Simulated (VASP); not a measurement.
La$_{2}$O$_{3}$ (a-type): the lattice constant c from VASP (plane waves, PAW) at several levels of theory. Static lattice.  The measured value holds thermal and zero-point effects that the static calculation lacks.

```tsv
level	lattice constant c (Å)	error against measurement
LDA	5.950	-2.9 %
PBEsol	6.042	-1.4 %
revPBE	6.256	+2.0 %
RPBE	6.283	+2.5 %
AM05	6.071	-1.0 %
PW91	6.174	+0.7 %
PBE-D3 (zero damping)	6.107	-0.4 %
PBE-D4	6.101	-0.5 %
optB88-vdW	6.127	-0.1 %
optB86b-vdW	6.084	-0.8 %
rev-vdW-DF2	6.098	-0.5 %
vdW-DF-cx	6.041	-1.5 %
```

Measured: 6.130 Å (as given by Rustad et al., (2011), arXiv:1107.4261).

The cell of the LDA run:

```cif
data_La2O3
_chemical_formula_sum 'La2 O3'
_space_group_name_H-M_alt 'P-3m1'
_space_group_IT_number 164
_space_group_name_Hall '-P 3 2"'
_cell_length_a 3.88436
_cell_length_b 3.88436
_cell_length_c 5.95024
_cell_angle_alpha 90.000
_cell_angle_beta 90.000
_cell_angle_gamma 120.000
loop_
_atom_site_label
_atom_site_type_symbol
_atom_site_symmetry_multiplicity
_atom_site_Wyckoff_symbol
_atom_site_fract_x
_atom_site_fract_y
_atom_site_fract_z
_atom_site_occupancy
La1 La 2 d 0.33333 0.66667 0.24388 1
O1 O 1 a 0.00000 0.00000 0.00000 1
O2 O 2 d 0.66667 0.33333 0.35346 1
```

Only levels that ran to the end are used. Left out are those held back, those with too coarse a band path, GW runs whose mesh misses a band edge, hybrids' fits of cells that aren't cubic and levels without matching references; a question may draw on a part of the rest.

The compound is La2O3 in the a-type structure.
